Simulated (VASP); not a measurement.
**Shielding tensors and field gradients of BaF2 (Frankdicksonite)**

What are the shielding tensors of BaF2 (Frankdicksonite)? The cell is of the fluorite type, one of the forms listed for this formula, which need not be the common one. The start is a cell from a database of measured crystal structures.

Calculated with VASP 6.6.1; PBE; plane waves and PAW (Ba_sv, F), in the first sound run; inputs show where later runs differ.

## (1) Set-up

It takes space group Fm-3m (No. 225, cubic). Conventional cell: a = 6.200 Å, b = 6.200 Å, c = 6.200 Å, α = 90.00°, β = 90.00°, γ = 90.00°. Nearest to Ba lie 8 F at 2.68 Å. Nearest to F lie 4 Ba at 2.68 Å. Farther neighbours and most contacts between anions are not listed.

## (2) Ground state

A ground-state run shows first whether the cell has a gap, which the next steps need; its size sets how fine their mesh has to be.

INCAR reads:

```
SYSTEM = BaF2
PREC = Accurate
ENCUT = 520
EDIFF = 1E-07
NELM = 100
ISMEAR = 0
SIGMA = 0.01
LREAL = .FALSE.
ALGO = Normal
GGA = PE
NBANDS = 18
LORBIT = 11
LWAVE = .FALSE.
LCHARG = .FALSE.
KPAR = 2
```

POSCAR reads:

```
BaF2
1.0
    0.0000000000      3.1000500000      3.1000500000
    3.1000500000      0.0000000000      3.1000500000
    3.1000500000      3.1000500000      0.0000000000
Ba F
1 2
Direct
    0.0000000000      0.0000000000      0.0000000000
    0.7500000000      0.7500000000      0.7500000000
    0.2500000000      0.2500000000      0.2500000000
```

KPOINTS reads:

```
Automatic mesh
0
Gamma
5 5 5
0 0 0
```

The projector-augmented-wave data sets are Ba_sv and F (PBE family, release 64).

Launch:

```
> mpirun -np 2 vasp_std
```

The log of the run:

```text
[banner, memory and clock lines left out]
running    2 mpi-ranks, on    1 nodes
 distrk:  each k-point on    1 cores,    2 groups
 distr:  one band on    1 cores,    1 groups

 POSCAR found type information on POSCAR BaF
 POSCAR found :  2 types and       3 ions
 LDA part: xc-table for (Slater+PW92), standard interpolation
 POSCAR, INCAR and KPOINTS ok, starting setup
 FFT: planning ... GRIDC
 FFT: planning ... GRID_SOFT
 FFT: planning ... GRID
 WAVECAR not read
 entering main loop
       N       E                     dE             d eps       ncg     rms          rms(c)
DAV:   1     0.147576583459E+03    0.14758E+03   -0.13282E+04   360   0.125E+03
DAV:   2    -0.114609903181E+02   -0.15904E+03   -0.15540E+03   460   0.270E+02
DAV:   3    -0.187478478483E+02   -0.72869E+01   -0.72641E+01   412   0.598E+01
DAV:   4    -0.188732226136E+02   -0.12537E+00   -0.12526E+00   468   0.775E+00
DAV:   5    -0.188774343036E+02   -0.42117E-02   -0.42113E-02   448   0.103E+00    0.857E+00
DAV:   6    -0.170843559327E+02    0.17931E+01   -0.80747E+00   374   0.225E+01    0.423E+00
DAV:   7    -0.170811545013E+02    0.32014E-02   -0.31360E-01   392   0.443E+00    0.219E+00
DAV:   8    -0.170990974359E+02   -0.17943E-01   -0.63831E-02   400   0.274E+00    0.300E-01
DAV:   9    -0.171056853087E+02   -0.65879E-02   -0.12525E-02   414   0.789E-01    0.136E-01
DAV:  10    -0.171086803256E+02   -0.29950E-02   -0.35854E-03   388   0.409E-01    0.480E-02
DAV:  11    -0.171086730862E+02    0.72394E-05   -0.39251E-04   462   0.151E-01    0.269E-02
DAV:  12    -0.171086829849E+02   -0.98987E-05   -0.93278E-05   380   0.679E-02    0.245E-03
DAV:  13    -0.171086834310E+02   -0.44606E-06   -0.14392E-06   454   0.968E-03    0.198E-03
DAV:  14    -0.171086839057E+02   -0.47471E-06   -0.17637E-07   334   0.334E-03    0.106E-03
DAV:  15    -0.171086839566E+02   -0.50864E-07   -0.16558E-07   322   0.287E-03
   1 F= -.17108684E+02 E0= -.17108684E+02  d E =-.501024E-28
```

Wall time 8 s (2 MPI ranks of Intel Xeon Platinum 8259CL at 2.50GHz (Skylake/Cascade Lake), shared host); peak memory 0.38 GiB.

Lines that name or quote the potential files are left out of all logs, and their timing lines are given in words.

OUTCAR, selected parts (step 2):

```text
ion  position               nearest neighbor table
   1  0.000  0.000  0.000-   2 2.68   2 2.68   2 2.68   3 2.68   3 2.68   3 2.68   2 2.68   3 2.68

  LATTYP: Found a face centered cubic cell.
 ALAT       =     6.2001000000

 Subroutine GETGRP returns: Found 48 space group operations
 (whereof 48 operations were pure point group operations)

The static configuration has the point symmetry O_h .

 Found     10 irreducible k-points:

   k-points           NKPTS =     10   k-points in BZ     NKDIM =     10   number of bands    NBANDS=     18

   dimension x,y,z NGX =    36 NGY =   36 NGZ =   36
   dimension x,y,z NGXF=    72 NGYF=   72 NGZF=   72

   ENCUT  =  520.0 eV  38.22 Ry    6.18 a.u.   8.15  8.15  8.15*2*pi/ulx,y,z

   NELECT =      24.0000    total number of electrons

 k-points in reciprocal lattice and weights: Automatic mesh
   0.00000000  0.00000000  0.00000000       0.008
   0.20000000  0.00000000  0.00000000       0.064
   0.40000000  0.00000000  0.00000000       0.064
   0.20000000  0.20000000  0.00000000       0.048
   0.40000000  0.20000000  0.00000000       0.192
  -0.40000000  0.20000000  0.00000000       0.192
  -0.20000000  0.20000000  0.00000000       0.096
   0.40000000  0.40000000  0.00000000       0.048
  -0.40000000  0.40000000  0.00000000       0.096
  -0.40000000  0.40000000  0.20000000       0.192

 average (electrostatic) potential at core
       1 -37.0143       2 -77.5433       3 -77.5433

 E-fermi :  -1.9940

 k-point     1 :       0.0000    0.0000    0.0000
  band No.  band energies     occupation
    ...
      8      -3.5655      2.00000
      9      -3.5655      2.00000
     10      -2.1479      2.00000
     11      -2.1479      2.00000
     12      -2.1479      2.00000
     13       4.6912      0.00000
     14       7.1079      0.00000
     15       7.1079      0.00000
     16       9.3151      0.00000
     17       9.3151      0.00000
    ...

 k-point     2 :       0.2000    0.0000    0.0000
  band No.  band energies     occupation
    ...
      8      -3.4116      2.00000
      9      -3.1778      2.00000
     10      -2.3914      2.00000
     11      -2.1964      2.00000
     12      -2.1964      2.00000
     13       5.5078      0.00000
     14       7.0908      0.00000
     15       7.0908      0.00000
     16       8.8904      0.00000
     17       9.3538      0.00000
    ...

 k-point     3 :       0.4000    0.0000    0.0000
  band No.  band energies     occupation
    ...
      8      -3.1919      2.00000
      9      -2.6974      2.00000
     10      -2.5311      2.00000
     11      -2.2377      2.00000
     12      -2.2377      2.00000
     13       6.7344      0.00000
     14       7.0977      0.00000
     15       7.0977      0.00000
     16       8.0460      0.00000
     17       9.4743      0.00000
    ...

  Total        0.8755083      0.8755083      0.8755083      0.0000000      0.0000000     -0.0000000
  in kB       23.5415346     23.5415346     23.5415346      0.0000000      0.0000000     -0.0000000
  external PRESSURE =      23.5415346 kB  Pullay stress =       0.0000000 kB

  energy-cutoff  :      520.00
  volume of cell :       59.58
      direct lattice vectors                 reciprocal lattice vectors
     0.000000000  3.100050000  3.100050000    -0.161287721  0.161287721  0.161287721
     3.100050000  0.000000000  3.100050000     0.161287721 -0.161287721  0.161287721
     3.100050000  3.100050000  0.000000000     0.161287721  0.161287721 -0.161287721

 POSITION                                       TOTAL-FORCE (eV/Angst)
 -----------------------------------------------------------------------------------
      0.00000      0.00000      0.00000         0.000000      0.000000     -0.000000
      4.65008      4.65008      4.65008         0.000000      0.000000      0.000000
      1.55002      1.55002      1.55002        -0.000000     -0.000000     -0.000000
 -----------------------------------------------------------------------------------
    total drift:                                0.000000      0.000000      0.000000

  FREE ENERGIE OF THE ION-ELECTRON SYSTEM (eV)
  ---------------------------------------------------
  free  energy   TOTEN  =       -17.1086839566 eV

  energy  without entropy=      -17.1086839566  energy(sigma->0) =      -17.10868396

 total charge
# of ion       s       p       d       tot
------------------------------------------
    1        1.999   5.651   0.231   7.881
    2        1.735   4.362   0.000   6.097
    3        1.735   4.362   0.000   6.097
--------------------------------------------------
tot          5.468  14.374   0.231  20.074

[... 3 further parts left out ...]
```

The gap is read on the k-mesh alone, so it is an upper bound where the band edges lie off the mesh. Harder data sets than Ba_sv exist (the GW ones), and pressures, volumes and forces can shift noticeably with them.

A gap read on the k-mesh alone can miss the band edges.

Numbers from this step:

- free energy (TOTEN): -17.11 eV
- Fermi energy: -1.994 eV
- pressure: 2.354 GPa
- gap on the k-mesh: 6.761 eV
- least direct gap on the k-mesh: 6.839 eV

The cell has a gap of 6.76 eV on this mesh and a pressure of +2.4 GPa, which holds the misfit of the given cell and coordinates with this functional, and any error of cutoff, mesh and data sets. Spin-orbit coupling is left out, which can shift or reorder these edges.

[end of part 1 of 4]

[Lines on the potential files, build, host, timing and source positions are cut from VASP's logs without a mark.]

[Logs are printed without paths, hosts, clocks, repeated set-up lines and the standing remarks that a program may print on its own settings, such as how far it seeks lower states.]

[Hosts, paths, dates, database ids (printed as entryN), source tags and the programs' standing remarks are cut or masked in the printed files.]
